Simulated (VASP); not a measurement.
# Ba in VASP: single point with LDA

Aim: the single point of Ba with LDA.

Program: VASP 6.6.1. These are calculated values, not measurements. Logs are shortened: lines on timing, memory, paths and dates and some standing lists are left out, and cuts for length are marked.

## 1. Starting point

The cell holds a slab with vacuum, 3 atoms: a = 4.347 Å, b = 4.347 Å, c = 20.099 Å, α = 90.00°, β = 90.00°, γ = 70.53°.

The cell was built by a generator and needn't be a form met in nature.

## 2. Single point, LDA

File INCAR:

```
SYSTEM = Ba
  ALGO = Normal
  DIPOL = 0.5 0.5 0.500
  EDIFF = 1E-7
  ENCUT = 520
  IDIPOL = 3
  ISIF = 2
  ISMEAR = 0
  LASPH = .True.
  LCHARG = .False.
  LDIPOL = .True.
  LREAL = .False.
  LWAVE = .False.
  NBANDS = 22
  NELM = 80
  PREC = Accurate
  SIGMA = 0.1
```

File KPOINTS:

```
k-points
0
Gamma
  4 4 1
  0 0 0
```

File POSCAR:

```
Ba
1.0
    2.5100000000      3.5496800000      0.0000000000
   -2.5100000000      3.5496800000      0.0000000000
    0.0000000000      0.0000000000     20.0993500000
Ba
3
Direct
    0.0000000000      0.0000000000      0.3233940000
    0.5000000000      0.5000000000      0.5000000000
    0.0000000000      0.0000000000      0.6766060000
```

Potentials or basis: VASP PAW LDA potentials, release 64 (Ba_sv).

The run is started by

```
> cat potpaw_LDA.64/Ba_sv/POTCAR > POTCAR
> mpirun -np 1 vasp_std > vasp.out
```

OUTCAR:

```text
SYSTEM = Ba
   EDIFF = 1E-7
   ENCUT = 520
   ISIF = 2
   ISMEAR = 0
   LASPH = .True.
   LREAL = .False.
   NELM = 80
   PREC = Accurate

 ion  position               nearest neighbor table
   1  0.000  0.000  0.323-   2 4.35   2 4.35
   2  0.500  0.500  0.500-   1 4.35   3 4.35   1 4.35   3 4.35
   3  0.000  0.000  0.677-   2 4.35   2 4.35

  LATTYP: Found a base centered orthorhombic cell.
 ALAT       =     5.0200000000
 B/A-ratio  =     1.4142151394
 C/A-ratio  =     4.0038545817

  Lattice vectors:

 A1 = (   2.5100000000,  -3.5496800000,   0.0000000000)
 A2 = (   2.5100000000,   3.5496800000,   0.0000000000)
 A3 = (   0.0000000000,   0.0000000000,  20.0993500000)

Analysis of symmetry for initial positions (statically):
=====================================================================
 Subroutine PRICEL returns:
 Original cell was already a primitive cell.

 Routine SETGRP: Setting up the symmetry group for a
 base centered orthorhombic supercell.

 Subroutine GETGRP returns: Found  8 space group operations
 (whereof  8 operations were pure point group operations)
 out of a pool of  8 trial point group operations.

The static configuration has the point symmetry D_2h.

Analysis of symmetry for dynamics (positions and initial velocities):
=====================================================================
 Subroutine PRICEL returns:
 Original cell was already a primitive cell.

 Routine SETGRP: Setting up the symmetry group for a
 base centered orthorhombic supercell.

 Subroutine GETGRP returns: Found  8 space group operations
 (whereof  8 operations were pure point group operations)
 out of a pool of  8 trial point group operations.

The dynamic configuration has the point symmetry D_2h.

 Subroutine INISYM returns: Found  8 space group operations
 (whereof  8 operations are pure point group operations),
 and found     1 'primitive' translations

----------------------------------------------------------------------------------------

                                     Primitive cell

  volume of cell :     358.1582

  direct lattice vectors                    reciprocal lattice vectors
     2.510000000  3.549680000  0.000000000     0.199203187  0.140857767  0.000000000
    -2.510000000  3.549680000  0.000000000    -0.199203187  0.140857767  0.000000000
[... 72 lines left out ...]
   NSW    =      0    number of steps for IOM
   IBRION =     -1    ionic relax: 0-MD 1-quasi-New 2-CG
   NFREE  =      0    steps in history (QN), initial steepest desc. (CG)
   ISIF   =      2    stress and relaxation
   ISYM   =      2    0-nonsym 1-usesym 2-fastsym
   POTIM  = 0.5000    time-step for ionic-motion
   TEBEG  =    0.0;   TEEND  =   0.0 temperature during run
   PSTRESS=    0.0 pullay stress
   NELECT =      30.0000    total number of electrons
   NUPDOWN=      -1.0000    fix difference up-down
   EMIN   =  10.00;   EMAX   =-10.00  energy-range for DOS
   EFERMI =   0.00;   METHOD = LEGACY
   ISMEAR =     0;   SIGMA  =   0.10  broadening in eV -4-tet -1-fermi 0-gaus
   EFERMI_NEDOS =   21; number of points for ismear=-14 and -15
   IALGO  =     38    algorithm
   IMIX   =      4    mixing-type and parameters
     AMIX     =   0.40;   BMIX     =  1.00
     AMIX_MAG =   1.60;   BMIX_MAG =  1.00
  volume/ion in A,a.u.               =     119.39       805.66
  Fermi-wavevector in a.u.,A,eV,Ry     =   0.716292  1.353596  6.980804  0.513075
  Thomas-Fermi vector in A             =   1.804675
   LORBIT       =      0    0 simple, 1 ext, 2 COOP (PROOUT), +10 PAW based schemes
   GGA     = CA    functional components
   LHFCALC =     F    Hartree Fock is set to
   AEXX    =    0.0000 exact exchange contribution
   IVDW    =     0    specifies the selected vdW correction
   LEPSILON=     F    determine dielectric tensor
   LRPA    =     F    only Hartree local field effects (RPA)
 non-spin polarized calculation
 Gauss-broadening in eV      SIGMA  =   0.10
  energy-cutoff  :      520.00
  volume of cell :      358.16
 maximum number of plane-waves:      9687
   NGX = 17   NGY = 17   NGZ = 75

 dipolmoment           0.000000      0.000000      0.000000 electrons x Angstroem

 number of electron      29.9999996 magnetization

 dipolmoment           0.000000      0.000000     -0.000000 electrons x Angstroem

 Free energy of the ion-electron system (eV)
  ---------------------------------------------------
  ext. energy  EPLUGINS =         0.00000000
  ---------------------------------------------------
  free energy    TOTEN  =        -5.73556512 eV

  energy without entropy =       -5.70355448  energy(sigma->0) =       -5.71955980

 E-fermi :  -0.1810     XC(G=0):  -4.8090

 val. band max:       -0.2530890402   @ k =   0.5000   0.2500   0.0000
 cond. band min:      -0.1136419025   @ k =   0.5000   0.2500   0.0000
 fundamental gap:      0.1394471377
 Fermi energy:        -0.1809816302

 k-point     1 :       0.0000    0.0000    0.0000
  band No.  band energies     occupation
      1     -29.5459      2.00000
      2     -29.5456      2.00000
      3     -28.9817      2.00000
      4     -14.8367      2.00000
      5     -14.7999      2.00000
      6     -14.5617      2.00000
[... 164 lines left out ...]
     21       1.3702      0.00000
     22       1.3919      0.00000

------------------------ aborting loop because EDIFF is reached ----------------------------------------

 vacuum level on the upper side and lower side of the slab       (xc-potential included)        -0.496        -0.496

  FORCE on cell =-STRESS in cart. coord.  units (eV):
  Direction    XX          YY          ZZ          XY          YZ          ZX
  --------------------------------------------------------------------------------------
  -------------------------------------------------------------------------------------
  Total       -1.4433485     -1.0544483     -1.4407218     -0.0000000      0.0000000      0.0000000
  in kB       -6.4566442     -4.7169463     -6.4448940     -0.0000000      0.0000000      0.0000000
  external PRESSURE =      -5.8728282 kB  Pullay stress =       0.0000000 kB

 VOLUME and BASIS-vectors are now :
 -----------------------------------------------------------------------------
  energy-cutoff  :      520.00
  volume of cell :      358.16
      direct lattice vectors                 reciprocal lattice vectors
     2.510000000  3.549680000  0.000000000     0.199203187  0.140857767  0.000000000
    -2.510000000  3.549680000  0.000000000    -0.199203187  0.140857767  0.000000000
     0.000000000  0.000000000 20.099350000     0.000000000  0.000000000  0.049752853

 POSITION                                       TOTAL-FORCE (eV/Angst)
 -----------------------------------------------------------------------------------
      0.00000      0.00000      6.50001         0.000000     -0.000000      0.202019
      0.00000      3.54968     10.04968        -0.000000      0.000000      0.000000
      0.00000      0.00000     13.59934         0.000000     -0.000000     -0.202019
 -----------------------------------------------------------------------------------
    total drift:                               -0.000000      0.000000     -0.000000

  FREE ENERGIE OF THE ION-ELECTRON SYSTEM (eV)
  ---------------------------------------------------
  free  energy   TOTEN  =        -5.7355651228 eV

  energy  without entropy=       -5.7035544822  energy(sigma->0) =       -5.71955980

 vacuum level on the upper side and lower side of the slab         1.760         1.760
```

OSZICAR:

```text
N       E                     dE             d eps       ncg     rms          rms(c)
DAV:   1     0.275542445266E+03    0.27554E+03   -0.10765E+04   316   0.100E+03
DAV:   2     0.266191636369E+02   -0.24892E+03   -0.24457E+03   450   0.218E+02
DAV:   3    -0.511856393015E+01   -0.31738E+02   -0.31533E+02   476   0.832E+01
[... 12 lines left out ...]
DAV:  16    -0.573552196969E+01   -0.30646E-04   -0.72017E-06   442   0.624E-03    0.307E-03
DAV:  17    -0.573556087284E+01   -0.38903E-04   -0.16083E-05   366   0.635E-03    0.106E-03
DAV:  18    -0.573556427768E+01   -0.34048E-05   -0.12528E-06   348   0.248E-03    0.576E-04
DAV:  19    -0.573556502734E+01   -0.74966E-06   -0.24598E-07   328   0.132E-03    0.261E-04
DAV:  20    -0.573556512284E+01   -0.95497E-07   -0.31799E-08   284   0.513E-04
   1 F= -.57355651E+01 E0= -.57195598E+01  d E =-.320106E-01
```

Run time: 81 s. Hardware: 1 thread of Intel Xeon Platinum 8488C (Sapphire Rapids), shared host; peak memory 0.3 GiB.

Results:

| Property | Result |
| --- | --- |
| Free energy | -5.7356 eV |
| Largest force | 0.202 eV/Å |
| Band gap on the k mesh | none (metal or under the smearing width) |

Forces in eV/Å, atoms in the order of the input:
```
Ba   0.000  0.000  0.202
Ba   0.000  0.000  0.000
Ba   0.000  0.000 -0.202
```

Caveat: the k mesh is coarse (spacing up to 0.38 Å⁻¹), so the values aren't converged. Spin-orbit coupling is left out, which matters for the levels of Ba.
